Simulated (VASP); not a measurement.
# Band-edge properties of Rb2O (R-3m), part 5 of 10

Aim: the gap of Rb2O, the masses at its band edges and their response to strain. The start is a computed cell from the Materials Project.

VASP 6.6.1, plane waves and PAW; the level of theory is named at each step.

So far, least gap on mesh and path (eV): step 3 (bands on a dense mesh, LDA) 0.357; step 5 (bands with spin-orbit coupling, LDA, spin-orbit coupling) 0.355; step 8 (bands on the mesh of the strain series, LDA) 0.356.

## (9) Strained cell, atoms relaxed, strain hydrostatic -0.5 %

Level of this step: LDA; plane waves and PAW (Rb_sv, O) (VASP).

Strain can move atoms inside the cell where symmetry leaves them free, so a relaxation comes before the gap is read.

The input, INCAR:

```
SYSTEM = Rb2O
PREC = Accurate
ENCUT = 520
EDIFF = 1E-06
NELM = 100
ISMEAR = 0
SIGMA = 0.02
LREAL = .FALSE.
ALGO = Normal
GGA = CA
NBANDS = 18
LORBIT = 11
LWAVE = .FALSE.
LCHARG = .FALSE.
KPAR = 4
IBRION = 2
NSW = 30
ISIF = 2
EDIFFG = -0.003
```

The input, POSCAR:

```
Rb2O
1.0
    2.1516755411      1.2422704529      5.9092930600
   -2.1516755411      1.2422704529      5.9092930600
    0.0000000000     -2.4845409058      5.9092930600
Rb O
2 1
Direct
    0.2671446482      0.2671446482      0.2671446482
    0.7328553518      0.7328553518      0.7328553518
    0.0000000000      0.0000000000      0.0000000000
```

The input, KPOINTS:

```
Automatic mesh
0
Gamma
8 8 8
0 0 0
```

PAW data sets: Rb_sv and O (LDA family, release 64).

The run is started by

```
$ mpirun -np 4 vasp_std
```

The program printed:

```text
[... set-up lines as in an earlier step ...]
 entering main loop
       N       E                     dE             d eps       ncg     rms          rms(c)
DAV:   1     0.132574806539E+03    0.13257E+03   -0.10818E+04  2340   0.115E+03
DAV:   2    -0.738809269284E+01   -0.13996E+03   -0.13672E+03  3212   0.233E+02
DAV:   3    -0.164300025226E+02   -0.90419E+01   -0.90219E+01  3364   0.594E+01
DAV:   4    -0.165899255108E+02   -0.15992E+00   -0.15984E+00  3410   0.661E+00
DAV:   5    -0.165926826609E+02   -0.27572E-02   -0.27570E-02  3150   0.748E-01    0.112E+01
DAV:   6    -0.115424135726E+02    0.50503E+01   -0.34359E+01  2452   0.269E+01    0.855E+00
DAV:   7    -0.111257848420E+02    0.41663E+00   -0.29174E+00  2580   0.886E+00    0.356E+00
DAV:   8    -0.108467386773E+02    0.27905E+00   -0.10845E+00  2766   0.500E+00    0.100E+00
DAV:   9    -0.108400298969E+02    0.67088E-02   -0.20582E-01  2712   0.162E+00    0.440E-01
DAV:  10    -0.108428252590E+02   -0.27954E-02   -0.86692E-02  2568   0.102E+00    0.340E-01
DAV:  11    -0.108425477089E+02    0.27755E-03   -0.83547E-02  2508   0.833E-01    0.298E-01
DAV:  12    -0.108399793093E+02    0.25684E-02   -0.17035E-02  2542   0.455E-01    0.296E-02
DAV:  13    -0.108400298501E+02   -0.50541E-04   -0.64508E-04  2774   0.119E-01    0.193E-02
DAV:  14    -0.108400983991E+02   -0.68549E-04   -0.61608E-04  2556   0.825E-02    0.474E-02
DAV:  15    -0.108400324891E+02    0.65910E-04   -0.50363E-04  2550   0.710E-02    0.244E-03
DAV:  16    -0.108400335880E+02   -0.10990E-05   -0.11967E-05  2796   0.166E-02    0.288E-03
DAV:  17    -0.108400335535E+02    0.34487E-07   -0.68920E-07  1612   0.397E-03
   1 F= -.10840034E+02 E0= -.10840034E+02  d E =-.108400E+02
 curvature:   0.00 expect dE= 0.000E+00 dE for cont linesearch  0.000E+00
 trial: gam= 0.00000 g(F)=  0.251E-03 g(S)=  0.000E+00 ort = 0.000E+00 (trialstep = 0.100E+01)
 search vector abs. value=  0.251E-03
 bond charge predicted
       N       E                     dE             d eps       ncg     rms          rms(c)
DAV:   1    -0.108402182448E+02   -0.18466E-03   -0.20175E-02  2344   0.811E-01    0.269E-02
DAV:   2    -0.108402659624E+02   -0.47718E-04   -0.60923E-04  2644   0.156E-01    0.194E-02
DAV:   3    -0.108402656255E+02    0.33689E-06   -0.33025E-05  3638   0.296E-02    0.998E-03
DAV:   4    -0.108402650783E+02    0.54721E-06   -0.29735E-06  1966   0.104E-02
   2 F= -.10840265E+02 E0= -.10840265E+02  d E =-.231525E-03
[...]
3 F= -.10840723E+02 E0= -.10840723E+02  d E =-.689528E-03
[...]
4 F= -.10840575E+02 E0= -.10840575E+02  d E =-.541595E-03
 curvature:   5.44 expect dE= 0.462E-03 dE for cont linesearch  0.462E-03
 ZBRENT: bracketing found
 ZBRENT: interpolating
 opt :   6.3084  next Energy=   -10.840828 (dE=-0.795E-03)
 bond charge predicted
       N       E                     dE             d eps       ncg     rms          rms(c)
DAV:   1    -0.108401945202E+02    0.38033E-03   -0.27449E-01  2340   0.299E+00    0.980E-02
DAV:   2    -0.108408458245E+02   -0.65130E-03   -0.82203E-03  2638   0.573E-01    0.694E-02
DAV:   3    -0.108408431058E+02    0.27187E-05   -0.44677E-04  3636   0.108E-01    0.359E-02
DAV:   4    -0.108408358679E+02    0.72380E-05   -0.39692E-05  2744   0.373E-02    0.229E-02
DAV:   5    -0.108408341142E+02    0.17537E-05   -0.16204E-05  2588   0.245E-02    0.566E-03
DAV:   6    -0.108408341887E+02   -0.74523E-07   -0.11826E-06  1400   0.723E-03
   5 F= -.10840834E+02 E0= -.10840834E+02  d E =-.800635E-03
 curvature:  -1.24 expect dE=-0.138E-06 dE for cont linesearch -0.138E-06
 trial: gam=-0.02064 g(F)=  0.112E-06 g(S)=  0.000E+00 ort = 0.529E-05 (trialstep = 0.206E+01)
 search vector abs. value=  0.150E-09
 reached required accuracy - stopping structural energy minimisation
```

Elapsed: 73 s, on 4 MPI ranks of Intel Xeon 6975P-C (Granite Rapids), shared host; peak memory 1.3 GiB.

OUTCAR, selected parts (step 9):

```text
   ENCUT  =  520.0 eV  38.22 Ry    6.18 a.u.  11.92 11.92 11.92*2*pi/ulx,y,z

   NELECT =      24.0000    total number of electrons

 E-fermi :   0.1895

 k-point     1 :       0.0000    0.0000    0.0000
  band No.  band energies     occupation
    ...
      8      -9.9941      2.00000
      9      -9.9941      2.00000
     10      -0.7835      2.00000
     11      -0.4201      2.00000
     12      -0.4201      2.00000
     13       0.4366      0.00000
     14       4.6190      0.00000
     15       5.6583      0.00000
     16       5.6583      0.00000
     17       6.9552      0.00000
    ...

  Total       -1.0872310     -1.0872310     -0.4584778     -0.0000000      0.0000000      0.0000000
  in kB      -18.3803037    -18.3803037     -7.7508466     -0.0000000      0.0000000      0.0000000
  external PRESSURE =     -14.8371514 kB  Pullay stress =       0.0000000 kB

 POSITION                                       TOTAL-FORCE (eV/Angst)
 -----------------------------------------------------------------------------------
      0.00000      0.00000      4.72038         0.000000     -0.000000     -0.001075
      0.00000      0.00000     13.00750         0.000000      0.000000      0.001075
      0.00000      0.00000      0.00000         0.000000     -0.000000      0.000000
 -----------------------------------------------------------------------------------
    total drift:                               -0.000000      0.000000     -0.000000

  FREE ENERGIE OF THE ION-ELECTRON SYSTEM (eV)
  ---------------------------------------------------
  free  energy   TOTEN  =       -10.8408341887 eV

  energy  without entropy=      -10.8408341887  energy(sigma->0) =      -10.84083419

[... 4 parts as in an earlier step ...]

[... 13 further parts left out ...]
```

CONTCAR:

```
Rb2O
   1.00000000000000
     2.1516755410999999    1.2422704528999999    5.9092930600000004
    -2.1516755410999999    1.2422704528999999    5.9092930600000004
     0.0000000000000000   -2.4845409057999999    5.9092930600000004
  Rb              O
     2     1
Direct
     0.2662688542269386    0.2662688542269386    0.2662688542269386
     0.7337311457730614    0.7337311457730614    0.7337311457730614
     0.0000000000000000    0.0000000000000000    0.0000000000000000
```

The steps of the relaxation:

| step | energy less that of the first step (eV) | largest force (eV/Å) |
| --- | --- | --- |
| 1 | 0.0000 | 0.0510 |
| 2 | -0.0002 | 0.0432 |
| 3 | -0.0007 | 0.0186 |
| 4 | -0.0005 | 0.0297 |
| 5 | -0.0008 | 0.0011 |

The atoms that moved most (Å):

| atom | dx | dy | dz | length |
| --- | --- | --- | --- | --- |
| Rb1 | 0.000 | 0.000 | -0.016 | 0.016 |
| Rb2 | 0.000 | 0.000 | 0.016 | 0.016 |

Final coordinates:

```
Rb O
1.0
     2.15168    1.24227    5.90929
    -2.15168    1.24227    5.90929
     0.00000   -2.48454    5.90929
Rb O
2 1
Direct
  0.26627 0.26627 0.26627
  0.73373 0.73373 0.73373
  0.00000 0.00000 0.00000
```

Numbers from this step:

```yaml
scf_cycles: 39
bands: 18
free_energy_toten: -10.84 eV
fermi_energy: 0.1895 eV
pressure: -1.484 GPa
gap_on_the_k_mesh: 0.369 eV
least_direct_gap_on_the_k_mesh: 0.8567 eV
```

The relaxation ends 0.3 meV an atom lower, with a largest force of 0.0011 eV/Å.

## (10) Bands of the strained cell, strain hydrostatic -0.5 %

The gap is read at the strained, relaxed geometry.

Edit INCAR of step 9 so:

```diff
@@ -10,3 +10,3 @@
 GGA = CA
-NBANDS = 18
+NBANDS = 25
 LORBIT = 11
@@ -15,5 +15,2 @@
 KPAR = 4
-IBRION = 2
-NSW = 30
 ISIF = 2
-EDIFFG = -0.003
```

The input, POSCAR:

```
Rb2O
1.0
    2.1516755411      1.2422704529      5.9092930600
   -2.1516755411      1.2422704529      5.9092930600
    0.0000000000     -2.4845409058      5.9092930600
Rb O
2 1
Direct
    0.2662688542      0.2662688542      0.2662688542
    0.7337311458      0.7337311458      0.7337311458
    0.0000000000      0.0000000000      0.0000000000
```

KPOINTS is that of step 9.

The input, KPOINTS_OPT:

```
Line mode
16
Line-mode
Reciprocal
  0.00000000   0.00000000   0.00000000 GAMMA
  0.50000000   0.00000000   0.00000000 L

  0.50000000   0.00000000   0.00000000 L
  0.50000000   0.19612919  -0.19612919 B1

  0.80387081   0.50000000   0.19612919 B
  0.50000000   0.50000000   0.50000000 Z

  0.50000000   0.50000000   0.50000000 Z
  0.00000000   0.00000000   0.00000000 GAMMA

  0.00000000   0.00000000   0.00000000 GAMMA
  0.34806460   0.00000000  -0.34806460 X

  0.65193540   0.34806460   0.00000000 Q
  0.50000000   0.50000000   0.00000000 F

  0.50000000   0.50000000   0.00000000 F
  0.65193540   0.65193540   0.19612919 P1

  0.65193540   0.65193540   0.19612919 P1
  0.50000000   0.50000000   0.50000000 Z

  0.50000000   0.00000000   0.00000000 L
  0.80387081   0.34806460   0.34806460 P
```

The run is started by

```
$ mpirun -np 4 vasp_std
```

The program printed:

```text
[... set-up lines as in an earlier step ...]
 entering main loop
       N       E                     dE             d eps       ncg     rms          rms(c)
DAV:   1     0.115401688243E+03    0.11540E+03   -0.10363E+04  3250   0.828E+02
DAV:   2    -0.965251999309E+01   -0.12505E+03   -0.12010E+03  4531   0.187E+02
DAV:   3    -0.164385033305E+02   -0.67860E+01   -0.67522E+01  4493   0.395E+01
DAV:   4    -0.165668384799E+02   -0.12834E+00   -0.12824E+00  4633   0.417E+00
DAV:   5    -0.165690848658E+02   -0.22464E-02   -0.22463E-02  4484   0.495E-01    0.112E+01
DAV:   6    -0.115845237298E+02    0.49846E+01   -0.24943E+01  3403   0.192E+01    0.876E+00
DAV:   7    -0.111407354979E+02    0.44379E+00   -0.18793E+00  4108   0.537E+00    0.349E+00
DAV:   8    -0.108487197029E+02    0.29202E+00   -0.10191E+00  3753   0.389E+00    0.112E+00
DAV:   9    -0.108413128644E+02    0.74068E-02   -0.17827E-01  4063   0.129E+00    0.497E-01
DAV:  10    -0.108572443742E+02   -0.15932E-01   -0.18758E-01  4115   0.112E+00    0.796E-01
DAV:  11    -0.108439752837E+02    0.13269E-01   -0.19604E-01  3970   0.101E+00    0.328E-01
DAV:  12    -0.108408263112E+02    0.31490E-02   -0.21035E-02  3897   0.418E-01    0.584E-02
DAV:  13    -0.108408449803E+02   -0.18669E-04   -0.76836E-04  3615   0.116E-01    0.234E-02
DAV:  14    -0.108408817126E+02   -0.36732E-04   -0.99805E-05  4188   0.400E-02    0.469E-02
DAV:  15    -0.108408336950E+02    0.48018E-04   -0.22835E-04  3935   0.410E-02    0.492E-03
DAV:  16    -0.108408346791E+02   -0.98410E-06   -0.63581E-06  3665   0.108E-02
   1 F= -.10840835E+02 E0= -.10840835E+02  d E =-.599769E-36
 Start KPOINTS_OPT (optional k-point list driver)
k-point batch [1-65\144]
       N       E                     dE             ncg
DAV:   1    -0.898052579741E+04   -0.35983E+05     3250
DAV:   2    -0.162618976937E+05   -0.72814E+04     4235
DAV:   3    -0.168068300095E+05   -0.54493E+03     4891
DAV:   4    -0.168181585621E+05   -0.11329E+02     4264
DAV:   5    -0.168183689657E+05   -0.21040E+00     4591
DAV:   6    -0.168183713582E+05   -0.23925E-02     4342
DAV:   7    -0.168183713779E+05   -0.19685E-04     3921
DAV:   8    -0.168183713782E+05   -0.28713E-06     2678
[...]
k-point batch [131-144\144]
       N       E                     dE             ncg
DAV:   1     0.310990776308E+05   -0.11399E+05      700
DAV:   2     0.295518278415E+05   -0.15472E+04      968
DAV:   3     0.294514786761E+05   -0.10035E+03      957
DAV:   4     0.294488570600E+05   -0.26216E+01      992
DAV:   5     0.294487982559E+05   -0.58804E-01      976
DAV:   6     0.294487979571E+05   -0.29883E-03     1023
DAV:   7     0.294487979543E+05   -0.28073E-05      863
DAV:   8     0.294487979542E+05   -0.36351E-07      615
```

Wall time 83 s (4 MPI ranks); peak memory 1.5 GiB.

From OUTCAR (step 10):

```text
   NELECT =      24.0000    total number of electrons

 E-fermi :   0.2379

 k-point     1 :       0.0000    0.0000    0.0000
  band No.  band energies     occupation
    ...
      8      -9.9944      2.00000
      9      -9.9944      2.00000
     10      -0.7847      2.00000
     11      -0.4215      2.00000
     12      -0.4215      2.00000
     13       0.4366      0.00000
     14       4.6185      0.00000
     15       5.6582      0.00000
     16       5.6582      0.00000
     17       6.9551      0.00000
    ...

  Total       -1.0707822     -1.0707822     -0.4357671      0.0000000     -0.0000000      0.0000000
  in kB      -18.1022267    -18.1022267     -7.3669096      0.0000000     -0.0000000      0.0000000
  external PRESSURE =     -14.5237876 kB  Pullay stress =       0.0000000 kB

 POSITION                                       TOTAL-FORCE (eV/Angst)
 -----------------------------------------------------------------------------------
      0.00000      0.00000      4.72038         0.000000      0.000000      0.000415
      0.00000      0.00000     13.00750         0.000000      0.000000     -0.000415
      0.00000      0.00000      0.00000         0.000000      0.000000      0.000000
 -----------------------------------------------------------------------------------
    total drift:                               -0.000000     -0.000000     -0.000000

  FREE ENERGIE OF THE ION-ELECTRON SYSTEM (eV)
  ---------------------------------------------------
  free  energy   TOTEN  =       -10.8408346791 eV

  energy  without entropy=      -10.8408346791  energy(sigma->0) =      -10.84083468

[... 7 parts as in an earlier step ...]

[... 10 further parts left out ...]
```

This step gave:

```yaml
scf_cycles: 16
bands: 25
fermi_energy: 0.2379 eV
pressure: -1.452 GPa
least_gap_on_mesh_and_path: 0.3695 eV
least_direct_gap_on_mesh_and_path: 0.8572 eV
```

Electronic bands along the path, in eV, zero at the valence-band top; v1 is the highest filled band, c1 the lowest empty one:

| point | v3 | v2 | v1 | c1 | c2 | c3 | c4 |
| --- | --- | --- | --- | --- | --- | --- | --- |
| Γ | -0.85 | -0.49 | -0.49 | 0.37 | 4.55 | 5.59 | 5.59 |
| 0.53 of the way | -0.68 | -0.41 | -0.29 | 1.60 | 4.44 | 4.73 | 5.95 |
| L | -0.55 | -0.14 | -0.04 | 2.70 | 3.38 | 4.53 | 5.81 |
| 0.47 of the way | -0.38 | -0.17 | -0.10 | 2.76 | 3.41 | 4.79 | 5.03 |
| B1 | -0.31 | -0.23 | -0.12 | 2.98 | 3.59 | 3.82 | 5.39 |
| jump to B | -0.31 | -0.23 | -0.12 | 2.98 | 3.59 | 3.82 | 5.39 |
| 0.53 of the way | -0.70 | -0.44 | -0.26 | 2.06 | 4.20 | 4.52 | 4.99 |
| Z | -1.02 | -0.46 | -0.46 | 1.90 | 3.35 | 5.22 | 6.25 |
| 0.47 of the way | -0.97 | -0.47 | -0.47 | 1.05 | 4.21 | 5.66 | 5.91 |
| Γ | -0.85 | -0.49 | -0.49 | 0.37 | 4.55 | 5.59 | 5.59 |
| 0.47 of the way | -0.62 | -0.53 | -0.21 | 1.70 | 4.46 | 4.82 | 5.24 |
| X | -0.28 | -0.23 | -0.14 | 2.96 | 3.57 | 3.88 | 5.44 |
| jump to Q | -0.28 | -0.23 | -0.14 | 2.96 | 3.57 | 3.88 | 5.44 |
| 0.53 of the way | -0.60 | -0.18 | -0.03 | 2.76 | 3.53 | 3.81 | 5.80 |
| F | -0.73 | -0.15 | 0.00 | 2.60 | 3.45 | 3.88 | 5.94 |
| 0.53 of the way | -0.71 | -0.15 | -0.01 | 2.60 | 3.46 | 3.92 | 5.88 |
| P1 | -0.67 | -0.16 | -0.02 | 2.58 | 3.48 | 4.02 | 5.77 |
| 0.53 of the way | -0.78 | -0.40 | -0.34 | 1.99 | 4.15 | 4.45 | 5.26 |
| Z | -1.02 | -0.46 | -0.46 | 1.90 | 3.35 | 5.22 | 6.25 |
| jump to L | -0.55 | -0.14 | -0.04 | 2.70 | 3.38 | 4.53 | 5.81 |
| 0.47 of the way | -0.58 | -0.14 | -0.04 | 2.66 | 3.41 | 4.37 | 5.73 |
| P | -0.67 | -0.16 | -0.02 | 2.58 | 3.48 | 4.02 | 5.77 |

Of the projections kept (Rb, O), the largest for each band there; the rest of the weight can lie on other orbitals:

| point | v3 | v2 | v1 | c1 | c2 | c3 | c4 |
| --- | --- | --- | --- | --- | --- | --- | --- |
| Γ | O 0.92 | O 0.91 | O 0.91 | Rb 0.84 | O 0.59 | Rb 1.00 | Rb 1.00 |
| L | O 0.91 | O 0.90 | O 0.90 | Rb 0.81 | Rb 0.97 | Rb 0.99 | Rb 0.59 |
| B1 | O 0.91 | O 0.89 | O 0.92 | Rb 0.94 | Rb 0.91 | Rb 0.71 | Rb 0.92 |
| B | O 0.91 | O 0.89 | O 0.92 | Rb 0.94 | Rb 0.91 | Rb 0.71 | Rb 0.92 |
| Z | O 0.88 | O 0.92 | O 0.92 | O 0.62 | Rb 0.77 | Rb 0.72 | Rb 1.00 |
| Γ | O 0.92 | O 0.92 | O 0.92 | Rb 0.84 | O 0.59 | Rb 1.00 | Rb 1.00 |

The electronic bands as a text plot (rows in eV, shown from -1.0 to 6.4 only; labels by their first letter):

```
    6.2 |   + ++    +++++++   ++++ +         ++      +++   +++  +
    5.9 |   ++++++           +    +            +++++++
    5.6 |+++      +     +         ++++++        +     ++  +   +++
    5.3 |  +       +  ++ +  +  +++      +++   ++             +
    5.0 |   +       ++    ++             + +++          ++  +
    4.7 |+   +  ++++       + ++     ++    ++            ++ +
    4.4 | ++++++     +    + +      +  ++++++++         +  +   ++
    4.1 |      +      +  +++      +         + +      ++ +++     +
    3.8 |       +      +++   ++  +           + ++++++  +   +
    3.4 |        +++++++       ++             ++ ++++++     +++++
    3.1 |
    2.8 |        ++++++++                     +++++           +
    2.5 |       +        +                  ++     ++++        ++
    2.2 |      +          ++               +           ++
    1.9 |     +             +++++         +              +++++
    1.6 |    +                   +       +
    1.3 |   +                           +
    1.0 |  +                      +
    0.7 | +                        +  ++
    0.4 |+                          ++
    0.1 |       ****    *                   *   *******       ***
   -0.3 |   ******************          *******************   ***
   -0.6 |***********     *******************    ***  **** *******
   -0.9 |***                ************           **    *****
         Γ       L    B|B       Z    Γ        X|Q  F P      Z|L P
```

The path shows an indirect gap of 0.37 eV (valence top at F, conduction bottom at Γ). The least direct gap is 0.86 eV.

[end of part 5 of 10]

[Lines on the potential files, build, host, timing and source positions are cut from VASP's logs without a mark.]

[Logs are printed without paths, hosts, clocks, repeated set-up lines and the standing remarks that a program may print on its own settings, such as how far it seeks lower states.]

[Hosts, paths, dates, database ids (printed as entryN), source tags and the programs' standing remarks are cut or masked in the printed files.]

[In band tables of VASP the shares of atoms and orbitals are scaled to a sum of 1 inside the atoms' spheres.]

[Gaps and slopes under strain along one axis are those of the sampled path and mesh points; where strain splits equal valleys, another of them can be the edge.]
